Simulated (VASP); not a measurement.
# WSeS in VASP: notebook, part 2 of 2

VASP 6.6.1.

## (3) Single point, PBE+D3(BJ)

This run uses another cell than the first one.

INCAR

```
SYSTEM = WSeS
PREC = Accurate
ENCUT = 400
EDIFF = 1E-6
ISMEAR = 0
SIGMA = 0.02
LREAL = .False.
LASPH = .True.
NELM = 120
ALGO = Normal
ISIF = 2
LWAVE = .False.
LCHARG = .False.
LDIPOL = .True.
IDIPOL = 3
DIPOL = 0.5 0.5 0.501
GGA = PE
IVDW = 12
NBANDS = 20
GGA_COMPAT = .False.
NELMDL = -8
```

KPOINTS

```
Automatic mesh
0
Gamma
  12 12 1
  0 0 0
```

POSCAR

```
WSeS
1.0
    2.9640000000      0.0000000000      0.0000000000
   -1.4820000000      2.5668992968      0.0000000000
    0.0000000000      0.0000000000     32.5189185860
Se W S
1 1 1
Direct
    0.6666666667      0.3333333333      0.4481445882
    0.3333333333      0.6666666667      0.5027990146
    0.6666666667      0.3333333333      0.5518688246
```

Potentials or basis: VASP PAW PBE potentials, release 64 (Se, W_sv, S).

Run with:

```console
> cat potpaw_PBE.64/Se/POTCAR potpaw_PBE.64/W_sv/POTCAR potpaw_PBE.64/S/POTCAR > POTCAR
> mpirun -np 1 vasp_std > vasp.out
```

OUTCAR:

```text
SYSTEM = WSeS
   PREC = Accurate
   ENCUT = 400
   EDIFF = 1E-6
   ISMEAR = 0
   LREAL = .False.
   LASPH = .True.
   NELM = 120
   ISIF = 2
   GGA = PE
   IVDW = 12
   NELMDL = -8
 IVDW          = 12

 ion  position               nearest neighbor table
   1  0.667  0.333  0.448-   2 2.47   2 2.47   2 2.47
   2  0.333  0.667  0.503-   3 2.34   3 2.34   3 2.34   1 2.47   1 2.47   1 2.47
   3  0.667  0.333  0.552-   2 2.34   2 2.34   2 2.34

  LATTYP: Found a hexagonal cell.
 ALAT       =     2.9640000000
 C/A-ratio  =    10.9712950695

  Lattice vectors:

 A1 = (   2.9640000000,   0.0000000000,   0.0000000000)
 A2 = (  -1.4820000000,   2.5668992968,   0.0000000000)
 A3 = (   0.0000000000,   0.0000000000,  32.5189185860)

Analysis of symmetry for initial positions (statically):
=====================================================================
 Subroutine PRICEL returns:
 Original cell was already a primitive cell.

 Routine SETGRP: Setting up the symmetry group for a
 hexagonal supercell.

 Subroutine GETGRP returns: Found  6 space group operations
 (whereof  6 operations were pure point group operations)
 out of a pool of 24 trial point group operations.

[... 164 lines left out ...]
 cond. band min:      -1.0766080281   @ k =   0.1667   0.1667   0.0000
 fundamental gap:      1.4936141400
 Fermi energy:        -2.3953378966

 k-point     1 :       0.0000    0.0000    0.0000
  band No.  band energies     occupation
      1     -76.0685      2.00000
      2     -40.5715      2.00000
      3     -40.0515      2.00000
      4     -40.0515      2.00000
      5     -18.4054      2.00000
      6     -16.7889      2.00000
[... 426 lines left out ...]
     19       5.2989      0.00000
     20       6.7491      0.00000

------------------------ aborting loop because EDIFF is reached ----------------------------------------

 vacuum level on the upper side and lower side of the slab       (xc-potential included)         0.294        -0.464

 Edisp (eV)   -1.14096

 E8    (eV) :    -0.5284

  FORCE on cell =-STRESS in cart. coord.  units (eV):
  Direction    XX          YY          ZZ          XY          YZ          ZX
  --------------------------------------------------------------------------------------
  -------------------------------------------------------------------------------------
  Total      10.32988    10.32988     3.38083     0.00000     0.00000    -0.00000
  in kB      66.89334    66.89334    21.89326     0.00000     0.00000    -0.00000
  external pressure =       51.89 kB  Pullay stress =        0.00 kB

 VOLUME and BASIS-vectors are now :
 -----------------------------------------------------------------------------
  energy-cutoff  :      400.00
  volume of cell :      247.41
      direct lattice vectors                 reciprocal lattice vectors
     2.964000000  0.000000000  0.000000000     0.337381916  0.194787540  0.000000000
    -1.482000000  2.566899297  0.000000000     0.000000000  0.389575080  0.000000000
     0.000000000  0.000000000 32.518918586     0.000000000  0.000000000  0.030751330

 POSITION                                       TOTAL-FORCE (eV/Angst)
 -----------------------------------------------------------------------------------
      1.48200      0.85563     14.57318        -0.000000      0.000000     -0.992612
     -0.00000      1.71127     16.35048         0.000000     -0.000000     -0.038445
      1.48200      0.85563     17.94618         0.000000      0.000000      1.031057
 -----------------------------------------------------------------------------------
    total drift:                                0.000000     -0.000000      0.000535

  FREE ENERGIE OF THE ION-ELECTRON SYSTEM (eV)
  ---------------------------------------------------
  free  energy   TOTEN  =       -22.8136502016 eV

  energy  without entropy=      -22.8136502016  energy(sigma->0) =      -22.81365020

 vacuum level on the upper side and lower side of the slab         3.009         2.235
```

OSZICAR:

```text
N       E                     dE             d eps       ncg     rms          rms(c)
DAV:   1     0.174368481832E+03    0.17437E+03   -0.11845E+04   936   0.812E+02
DAV:   2    -0.740871028898E+01   -0.18178E+03   -0.17449E+03  1040   0.211E+02
DAV:   3    -0.224032826653E+02   -0.14995E+02   -0.14918E+02  1040   0.628E+01
[... 18 lines left out ...]
DAV:  22    -0.216726657104E+02   -0.20083E-04   -0.45110E-07   872   0.288E-03    0.147E-03
DAV:  23    -0.216726848291E+02   -0.19119E-04   -0.46761E-07   780   0.178E-03    0.397E-04
DAV:  24    -0.216726887486E+02   -0.39195E-05   -0.61664E-08   736   0.737E-04    0.487E-04
DAV:  25    -0.216726916469E+02   -0.28983E-05   -0.79710E-08   684   0.624E-04    0.133E-04
DAV:  26    -0.216726922621E+02   -0.61519E-06   -0.11021E-08   660   0.269E-04
   1 F= -.22813650E+02 E0= -.22813650E+02  d E =-.973676E-37
```

Wall time 1.9 min (1 thread of Intel Xeon 8481C, shared host); peak memory 0.3 GiB.

Results:

- Free energy: -22.8137 eV
- Largest force: 1.031 eV/Å
- Band gap on the k mesh: 1.49 eV (least direct gap 1.98 eV)
- Dispersion energy per atom: -0.380 eV

Forces on the atoms (eV/Å):
```
Se   0.000  0.000 -0.993
W    0.000  0.000 -0.038
S    0.000  0.000  1.031
```

Caveat: spin-orbit coupling is left out, which moves the levels of the heavy elements.

## (4) Single point, PBE+D3(BJ)

This run uses another cell than the first one.

INCAR

```
ALGO = Normal
DIPOL = 0.5 0.5 0.501
EDIFF = 1E-6
ENCUT = 400
GGA = PE
GGA_COMPAT = False
IDIPOL = 3
ISIF = 2
ISMEAR = 0
IVDW = 12
LASPH = True
LCHARG = False
LDIPOL = True
LREAL = False
LWAVE = False
NBANDS = 20
NELM = 120
NELMDL = -8
PREC = Accurate
SIGMA = 0.02
```

KPOINTS

```
k-points
0
Gamma
  12 12 1
```

POSCAR

```
WSeS
1.0
    3.2220000000      0.0000000000      0.0000000000
   -1.6110000000      2.7903338510      0.0000000000
    0.0000000000      0.0000000000     32.5189185860
Se W S
1 1 1
Direct
    0.6666666667      0.3333333333      0.4516194885
    0.3333333333      0.6666666667      0.5026119225
    0.6666666667      0.3333333333      0.5483939243
```

Run with:

```console
> cat potpaw_PBE.64/Se/POTCAR potpaw_PBE.64/W_sv/POTCAR potpaw_PBE.64/S/POTCAR > POTCAR
> mpirun -np 1 vasp_std > vasp.out
```

Wall time 95 s (1 thread of Intel Xeon 8481C, shared host); peak memory 0.39 GiB.

The run converged. Its results:

```
Free energy                : -23.5130 eV
Largest force              : 1.215 eV/Å
Band gap on the k mesh     : 1.59 eV (least direct gap 1.68 eV)
Dispersion energy per atom : -0.328 eV
```

Forces on the atoms (eV/Å):
```
Se   0.000  0.000 -1.215
W    0.000  0.000  0.114
S    0.000  0.000  1.101
```

Levels at points of the mesh, in eV from the valence-band top:
| k point | band 9 | band 10 | band 11 | band 12 | band 13 | band 14 | band 15 | band 16 | band 17 | band 18 |
| --- | --- | --- | --- | --- | --- | --- | --- | --- | --- | --- |
| (0.00, 0.00, 0.00) | -3.01 | -2.19 | -1.50 | -1.50 | 0.00 | 2.98 | 2.98 | 3.34 | 3.34 | 4.47 |
| (0.50, 0.00, 0.00) | -4.45 | -3.48 | -2.10 | -1.17 | -0.97 | 2.63 | 3.04 | 3.95 | 4.84 | 4.90 |

Caveat: spin-orbit coupling is left out, which moves the levels of the heavy elements.

## (5) Single point, PBE+D3(BJ)

This run uses another cell than the first one.

INCAR

```
SYSTEM = WSeS
PREC = Accurate
ENCUT = 400
EDIFF = 1E-6
ISMEAR = 0
SIGMA = 0.02
LREAL = .False.
LASPH = .True.
NELM = 120
ALGO = Normal
ISIF = 2
LWAVE = .False.
LCHARG = .True.
LDIPOL = .True.
IDIPOL = 3
DIPOL = 0.5 0.5 0.501
GGA = PE
IVDW = 12
LELF = .True.
LVHAR = .True.
LVACPOTAV = .True.
NBANDS = 20
GGA_COMPAT = .False.
NELMDL = -8
```

KPOINTS

```
Automatic mesh
0
Gamma
  12 12 1
  0 0 0
```

POSCAR

```
WSeS
1.0
    3.3930000000      0.0000000000      0.0000000000
   -1.6965000000      2.9384241950      0.0000000000
    0.0000000000      0.0000000000     32.5189185860
Se W S
1 1 1
Direct
    0.6666666667      0.3333333333      0.4498820384
    0.3333333333      0.6666666667      0.5027054685
    0.6666666667      0.3333333333      0.5501313745
```

Run with:

```console
> cat potpaw_PBE.64/Se/POTCAR potpaw_PBE.64/W_sv/POTCAR potpaw_PBE.64/S/POTCAR > POTCAR
> mpirun -np 1 vasp_std > vasp.out
```

Run time: 4.5 min. Hardware: 1 thread of Intel Xeon 8481C, shared host; peak memory 0.39 GiB.

It converged, with:

```yaml
Free_energy: -23.2913 eV
Largest_force: 0.961 eV/Å
Band_gap_on_the_k_mesh: 1.14 eV (least direct gap 1.32 eV)
Dispersion_energy_per_atom: -0.290 eV
Ionisation_potential_of_the_upper_face: 5.68 eV
```

Forces on the atoms (eV/Å):
```
Se   0.000  0.000  0.923
W    0.000  0.000  0.038
S    0.000  0.000 -0.961
```

Levels at points of the mesh, in eV from the valence-band top:
| k point | band 9 | band 10 | band 11 | band 12 | band 13 | band 14 | band 15 | band 16 | band 17 | band 18 |
| --- | --- | --- | --- | --- | --- | --- | --- | --- | --- | --- |
| (0.00, 0.00, 0.00) | -2.83 | -2.02 | -1.57 | -1.57 | 0.00 | 2.39 | 2.39 | 2.58 | 2.58 | 3.92 |
| (0.50, 0.00, 0.00) | -4.10 | -3.23 | -2.04 | -1.41 | -0.93 | 1.96 | 2.31 | 3.35 | 3.93 | 4.38 |

Caveat: spin-orbit coupling is left out, which moves the levels of the heavy elements.

## (6) The runs side by side

```csv
cell,gap on the mesh (eV),largest force (eV/Å)
"a = 3.050, b = 3.050, c = 32.519 Å, angles 90.0, 90.0, 120.0°, 3 atoms, atomic positions A",1.74,1.46
"a = 2.964, b = 2.964, c = 32.519 Å, angles 90.0, 90.0, 120.0°, 3 atoms, atomic positions B",1.49,1.03
"a = 3.222, b = 3.222, c = 32.519 Å, angles 90.0, 90.0, 120.0°, 3 atoms, atomic positions C",1.59,1.21
"a = 3.393, b = 3.393, c = 32.519 Å, angles 90.0, 90.0, 120.0°, 3 atoms, atomic positions A",1.14,0.96
```

Alike in all rows: task single point; level PBE+D3(BJ); potentials or basis VASP PAW PBE potentials, release 64 (Se, W_sv, S); no spin polarisation; k mesh 12 × 12 × 1; cutoff (eV) 400; smearing gaussian 0.02 eV.

Caveats: spin-orbit coupling is left out, which moves the levels of the heavy elements.

Total energies depend on the potentials used, so only differences within one code and one set of settings carry meaning.
